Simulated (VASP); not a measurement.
# Sc3InB (Pm-3m) in VASP: single point with PBEsol+D3(BJ)

Aim: the single point of Sc3InB with PBEsol+D3(BJ).

Everything below comes from runs of VASP 6.6.1. Logs are shortened: lines on timing, memory, paths and dates and some standing lists are left out, and cuts for length are marked.

## (1) The structure

It takes space group Pm-3m (No. 221, cubic). Conventional cell: a = 4.560 Å, b = 4.560 Å, c = 4.560 Å, α = 90.00°, β = 90.00°, γ = 90.00°. Sc (site symmetry 4/mmm) has 2 B at 2.28 Å as nearest neighbours. Around In (site symmetry m-3m) lie 12 Sc at 3.22 Å. B (site symmetry m-3m) is surrounded by 6 Sc at 2.28 Å.

## (2) Single point, PBEsol+D3(BJ)

The input, INCAR:

```
ALGO = Normal
EDIFF = 1E-7
ENCUT = 520
GGA = PS
ISIF = 2
ISMEAR = -1
IVDW = 12
LASPH = T
LCHARG = F
LREAL = F
LWAVE = F
NBANDS = 32
NELM = 100
PREC = Accurate
SIGMA = 0.01
```

The input, KPOINTS:

```
Automatic mesh
0
Gamma
  5 5 5
  0.5 0.5 0.5
```

The input, POSCAR:

```
Sc3InB
1.0
    4.5600000000      0.0000000000      0.0000000000
    0.0000000000      4.5600000000      0.0000000000
    0.0000000000      0.0000000000      4.5600000000
Sc In B
3 1 1
Direct
    0.0000000000      0.5000000000      0.5000000000
    0.5000000000      0.0000000000      0.5000000000
    0.5000000000      0.5000000000      0.0000000000
    0.0000000000      0.0000000000      0.0000000000
    0.5000000000      0.5000000000      0.5000000000
```

Potentials or basis: VASP PAW PBE potentials, release 64 (Sc_sv, In_d, B).

Command:

```bash
> cat potpaw_PBE.64/Sc_sv/POTCAR potpaw_PBE.64/In_d/POTCAR potpaw_PBE.64/B/POTCAR > POTCAR
> mpirun -np 1 vasp_std > vasp.out
```

OUTCAR:

```text
EDIFF = 1E-7
   ENCUT = 520
   GGA = PS
   ISIF = 2
   ISMEAR = -1
   IVDW = 12
   LASPH = T
   LREAL = F
   NELM = 100
   PREC = Accurate
 IVDW          = 12

 ion  position               nearest neighbor table
   1  0.000  0.500  0.500-   5 2.28   5 2.28   4 3.22   2 3.22   3 3.22   4 3.22   2 3.22   4 3.22
                             4 3.22   2 3.22   3 3.22   3 3.22   3 3.22   2 3.22
   2  0.500  0.000  0.500-   5 2.28   5 2.28   4 3.22   1 3.22   3 3.22   4 3.22   1 3.22   3 3.22
                             3 3.22   3 3.22   1 3.22   4 3.22   4 3.22   1 3.22
   3  0.500  0.500  0.000-   5 2.28   5 2.28   4 3.22   1 3.22   1 3.22   2 3.22   2 3.22   2 3.22
                             4 3.22   2 3.22   1 3.22   4 3.22   1 3.22   4 3.22
   4  0.000  0.000  0.000-   1 3.22   2 3.22   3 3.22   1 3.22   2 3.22   1 3.22   3 3.22   1 3.22
                             2 3.22   3 3.22   2 3.22   3 3.22
   5  0.500  0.500  0.500-   1 2.28   2 2.28   3 2.28   3 2.28   2 2.28   1 2.28

  LATTYP: Found a simple cubic cell.
 ALAT       =     4.5600000000

  Lattice vectors:

 A1 = (   4.5600000000,   0.0000000000,   0.0000000000)
 A2 = (   0.0000000000,   4.5600000000,   0.0000000000)
 A3 = (   0.0000000000,   0.0000000000,   4.5600000000)

Analysis of symmetry for initial positions (statically):
=====================================================================
 Subroutine PRICEL returns:
 Original cell was already a primitive cell.

 Routine SETGRP: Setting up the symmetry group for a
 simple cubic supercell.

 Subroutine GETGRP returns: Found 48 space group operations
 (whereof 48 operations were pure point group operations)
 out of a pool of 48 trial point group operations.

The static configuration has the point symmetry O_h .

Analysis of symmetry for dynamics (positions and initial velocities):
=====================================================================
 Subroutine PRICEL returns:
 Original cell was already a primitive cell.

 Routine SETGRP: Setting up the symmetry group for a
 simple cubic supercell.

 Subroutine GETGRP returns: Found 48 space group operations
 (whereof 48 operations were pure point group operations)
 out of a pool of 48 trial point group operations.

The dynamic configuration has the point symmetry O_h .

 Subroutine INISYM returns: Found 48 space group operations
 (whereof 48 operations are pure point group operations),
 and found     1 'primitive' translations

----------------------------------------------------------------------------------------

                                     Primitive cell

  volume of cell :      94.8188

  direct lattice vectors                    reciprocal lattice vectors
     4.560000000  0.000000000  0.000000000     0.219298246  0.000000000  0.000000000
     0.000000000  4.560000000  0.000000000     0.000000000  0.219298246  0.000000000
     0.000000000  0.000000000  4.560000000     0.000000000  0.000000000  0.219298246

  length of vectors
     4.560000000  4.560000000  4.560000000     0.219298246  0.219298246  0.219298246

  position of ions in fractional coordinates (direct lattice)
     0.000000000  0.500000000  0.500000000
     0.500000000  0.000000000  0.500000000
     0.500000000  0.500000000  0.000000000
     0.000000000  0.000000000  0.000000000
     0.500000000  0.500000000  0.500000000

  ion indices of the primitive-cell ions
   primitive index   ion index
                 1           1
                 2           2
                 3           3
                 4           4
                 5           5

----------------------------------------------------------------------------------------

 KPOINTS: Automatic mesh

Automatic generation of k-mesh.
 Grid dimensions read from file:
 generate k-points for:    5    5    5

 Generating k-lattice:

  Cartesian coordinates                     Fractional coordinates (reciprocal lattice)
     0.043859649  0.000000000  0.000000000     0.200000000  0.000000000  0.000000000
     0.000000000  0.043859649  0.000000000     0.000000000  0.200000000  0.000000000
     0.000000000  0.000000000  0.043859649     0.000000000  0.000000000  0.200000000

  Length of vectors
     0.043859649  0.043859649  0.043859649

  Shift w.r.t. Gamma in fractional coordinates (k-lattice)
     0.500000000  0.500000000  0.500000000

 Subroutine IBZKPT returns following result:
 ===========================================

 Found     10 irreducible k-points:

 Following reciprocal coordinates:
            Coordinates               Weight
  0.100000  0.100000  0.100000      8.000000
  0.300000  0.100000  0.100000     24.000000
  0.500000  0.100000  0.100000     12.000000
  0.300000  0.300000  0.100000     24.000000
  0.500000  0.300000  0.100000     24.000000
  0.500000  0.500000  0.100000      6.000000
  0.300000  0.300000  0.300000      8.000000
  0.500000  0.300000  0.300000     12.000000
  0.500000  0.500000  0.300000      6.000000
  0.500000  0.500000  0.500000      1.000000
   k-points           NKPTS =     10   k-points in BZ     NKDIM =     10   number of bands    NBANDS=     32
   number of dos      NEDOS =    301   number of ions     NIONS =      5
   total plane-waves  NPLWV =  46656
   dimension x,y,z NGX =    36 NGY =   36 NGZ =   36
   dimension x,y,z NGXF=    72 NGYF=   72 NGZF=   72
   ions per type =               3   1   1
   NGX,Y,Z   is equivalent  to a cutoff of  13.12, 13.12, 13.12 a.u.
   NGXF,Y,Z  is equivalent  to a cutoff of  26.25, 26.25, 26.25 a.u.
 SYSTEM =  unknown system
   PREC   = accura    normal or accurate (medium, high low for compatibility)
   ISTART =      0    job   : 0-new  1-cont  2-samecut
   ICHARG =      2    charge: 1-file 2-atom 10-const
   ISPIN  =      1    spin polarized calculation?
   LNONCOLLINEAR =      F non collinear calculations
   LSORBIT =      F    spin-orbit coupling
   LASPH  =      T    aspherical Exc in radial PAW
   ENCUT  =  520.0 eV  38.22 Ry    6.18 a.u.   8.48  8.48  8.48*2*pi/ulx,y,z
   NELM   =    100;   NELMIN=  2; NELMDL= -5     # of ELM steps
   EDIFF  = 0.1E-06   stopping-criterion for ELM
   LREAL  =      F    real-space projection
   EDIFFG = 0.1E-05   stopping-criterion for IOM
   NSW    =      0    number of steps for IOM
   IBRION =     -1    ionic relax: 0-MD 1-quasi-New 2-CG
   NFREE  =      0    steps in history (QN), initial steepest desc. (CG)
   ISIF   =      2    stress and relaxation
   ISYM   =      2    0-nonsym 1-usesym 2-fastsym
   POTIM  = 0.5000    time-step for ionic-motion
   TEBEG  =    0.0;   TEEND  =   0.0 temperature during run
   PSTRESS=    0.0 pullay stress
   NELECT =      49.0000    total number of electrons
   NUPDOWN=      -1.0000    fix difference up-down
   EMIN   =  10.00;   EMAX   =-10.00  energy-range for DOS
   EFERMI =   0.00;   METHOD = LEGACY
   ISMEAR =    -1;   SIGMA  =   0.01  broadening in eV -4-tet -1-fermi 0-gaus
   EFERMI_NEDOS =   21; number of points for ismear=-14 and -15
   IALGO  =     38    algorithm
   IMIX   =      4    mixing-type and parameters
     AMIX     =   0.40;   BMIX     =  1.00
     AMIX_MAG =   1.60;   BMIX_MAG =  1.00
  volume/ion in A,a.u.               =      18.96       127.97
  Fermi-wavevector in a.u.,A,eV,Ry     =   1.313738  2.482604 23.482389  1.725907
  Thomas-Fermi vector in A             =   2.444040
   LORBIT       =      0    0 simple, 1 ext, 2 COOP (PROOUT), +10 PAW based schemes
   GGA     = PS    functional components
   LHFCALC =     F    Hartree Fock is set to
   AEXX    =    0.0000 exact exchange contribution
   IVDW    =    12    specifies the selected vdW correction
   LEPSILON=     F    determine dielectric tensor
   LRPA    =     F    only Hartree local field effects (RPA)
 non-spin polarized calculation
  energy-cutoff  :      520.00
  volume of cell :       94.82
 maximum number of plane-waves:      2569
 NGX is ok and might be reduce to    36
   NGX = 17   NGY = 17   NGZ = 17

 number of electron      49.0000020 magnetization

 Free energy of the ion-electron system (eV)
  ---------------------------------------------------
  ext. energy  EPLUGINS =         0.00000000
  ---------------------------------------------------
  free energy    TOTEN  =       -31.85069957 eV

  energy without entropy =      -31.84751428  energy(sigma->0) =      -31.84910692

 E-fermi :   4.8271     XC(G=0): -10.7368

 val. band max:        4.8149220739   @ k =   0.3000   0.1000   0.1000
 cond. band min:       4.8382306098   @ k =   0.5000   0.1000   0.1000
 fundamental gap:      0.0233085360
 Fermi energy:         4.8270581697

 k-point     1 :       0.1000    0.1000    0.1000
  band No.  band energies     occupation
      1     -43.6215      2.00000
      2     -43.5529      2.00000
      3     -43.5529      2.00000
      4     -22.5178      2.00000
      5     -22.4929      2.00000
      6     -22.4929      2.00000
[... 24 lines left out ...]
     31       8.0692      0.00000
     32       8.0692      0.00000

 k-point     2 :       0.3000    0.1000    0.1000
  band No.  band energies     occupation
      1     -43.6102      2.00000
      2     -43.5642      2.00000
      3     -43.5528      2.00000
      4     -22.5013      2.00000
      5     -22.4665      2.00000
      6     -22.4519      2.00000
[... 24 lines left out ...]
     31       8.0030      0.00000
     32       8.2648      0.00000

 k-point     3 :       0.5000    0.1000    0.1000
  band No.  band energies     occupation
      1     -43.5985      2.00000
      2     -43.5759      2.00000
      3     -43.5527      2.00000
      4     -22.4634      2.00000
      5     -22.4559      2.00000
      6     -22.4321      2.00000
[... 24 lines left out ...]
     31       7.8887      0.00000
     32       8.0262      0.00000

 k-point     4 :       0.3000    0.3000    0.1000
  band No.  band energies     occupation
      1     -43.6005      2.00000
      2     -43.5670      2.00000
      3     -43.5596      2.00000
      4     -22.5138      2.00000
      5     -22.4634      2.00000
      6     -22.4371      2.00000
[... 24 lines left out ...]
     31       8.0724      0.00000
     32       8.1098      0.00000

 k-point     5 :       0.5000    0.3000    0.1000
  band No.  band energies     occupation
      1     -43.5898      2.00000
      2     -43.5758      2.00000
      3     -43.5615      2.00000
      4     -22.5095      2.00000
      5     -22.4660      2.00000
      6     -22.4381      2.00000
[... 24 lines left out ...]
     31       7.9979      0.00000
     32       8.1638      0.00000

 k-point     6 :       0.5000    0.5000    0.1000
  band No.  band energies     occupation
      1     -43.5757      2.00000
      2     -43.5757      2.00000
      3     -43.5755      2.00000
      4     -22.5345      2.00000
      5     -22.4384      2.00000
      6     -22.4384      2.00000
[... 24 lines left out ...]
     31       7.5489      0.00000
     32       8.1121      0.00000

 k-point     7 :       0.3000    0.3000    0.3000
  band No.  band energies     occupation
      1     -43.5931      2.00000
      2     -43.5669      2.00000
      3     -43.5669      2.00000
      4     -22.5325      2.00000
      5     -22.4833      2.00000
      6     -22.4833      2.00000
[... 24 lines left out ...]
     31       7.5993      0.00000
     32       8.1667      0.00000

 k-point     8 :       0.5000    0.3000    0.3000
  band No.  band energies     occupation
      1     -43.5843      2.00000
      2     -43.5757      2.00000
      3     -43.5668      2.00000
      4     -22.5157      2.00000
      5     -22.5126      2.00000
      6     -22.5017      2.00000
[... 24 lines left out ...]
     31       7.4730      0.00000
     32       8.2268      0.00000

 k-point     9 :       0.5000    0.5000    0.3000
  band No.  band energies     occupation
      1     -43.5756      2.00000
      2     -43.5756      2.00000
      3     -43.5755      2.00000
      4     -22.5333      2.00000
      5     -22.5199      2.00000
      6     -22.5065      2.00000
[... 24 lines left out ...]
     31       7.0951      0.00000
     32       8.2368      0.00000

 k-point    10 :       0.5000    0.5000    0.5000
  band No.  band energies     occupation
      1     -43.5755      2.00000
      2     -43.5755      2.00000
      3     -43.5755      2.00000
      4     -22.5599      2.00000
      5     -22.5326      2.00000
      6     -22.5326      2.00000
[... 24 lines left out ...]
     31       6.9143      0.00000
     32       8.3103      0.00000

------------------------ aborting loop because EDIFF is reached ----------------------------------------

 Edisp (eV)   -1.93071

 E8    (eV) :    -1.3556

  FORCE on cell =-STRESS in cart. coord.  units (eV):
  Direction    XX          YY          ZZ          XY          YZ          ZX
  --------------------------------------------------------------------------------------
  -------------------------------------------------------------------------------------
  Total       0.75752     0.75752     0.75752     0.00000     0.00000     0.00000
  in kB      12.79996    12.79996    12.79996     0.00000     0.00000     0.00000
  external pressure =       12.80 kB  Pullay stress =        0.00 kB

 VOLUME and BASIS-vectors are now :
 -----------------------------------------------------------------------------
  energy-cutoff  :      520.00
  volume of cell :       94.82
      direct lattice vectors                 reciprocal lattice vectors
     4.560000000  0.000000000  0.000000000     0.219298246  0.000000000  0.000000000
     0.000000000  4.560000000  0.000000000     0.000000000  0.219298246  0.000000000
     0.000000000  0.000000000  4.560000000     0.000000000  0.000000000  0.219298246

 POSITION                                       TOTAL-FORCE (eV/Angst)
 -----------------------------------------------------------------------------------
      0.00000      2.28000      2.28000         0.000000      0.000000      0.000000
      2.28000      0.00000      2.28000         0.000000      0.000000      0.000000
      2.28000      2.28000      0.00000         0.000000      0.000000      0.000000
      0.00000      0.00000      0.00000         0.000000      0.000000      0.000000
      2.28000      2.28000      2.28000         0.000000      0.000000      0.000000
 -----------------------------------------------------------------------------------
    total drift:                                0.000000      0.000000      0.000000

  FREE ENERGIE OF THE ION-ELECTRON SYSTEM (eV)
  ---------------------------------------------------
  free  energy   TOTEN  =       -33.7814049456 eV

  energy  without entropy=      -33.7782196545  energy(sigma->0) =      -33.77981230
```

It took 32 s on 1 thread of Intel Xeon Platinum 8375C at 2.90GHz (Ice Lake), shared host; peak memory 0.21 GiB.

Results:

| Property | Result |
| --- | --- |
| Free energy | -33.7814 eV |
| Pressure | 1.3 GPa |
| Band gap on the k mesh | none (metal or under the smearing width) |
| Dispersion energy per atom | -0.386 eV |

Levels at points of the mesh, in eV from the Fermi level:
```tsv
k point	band 23	band 24	band 25	band 26	band 27	band 28
(0.50, 0.50, 0.50)	-0.62	-0.62	-0.62	2.04	2.04	2.04
```

Caveat: three body term missing; the PAW data sets were made with another functional, which shifts forces and pressure a little; pairwise dispersion overbinds metals, which lowers pressure and volume.
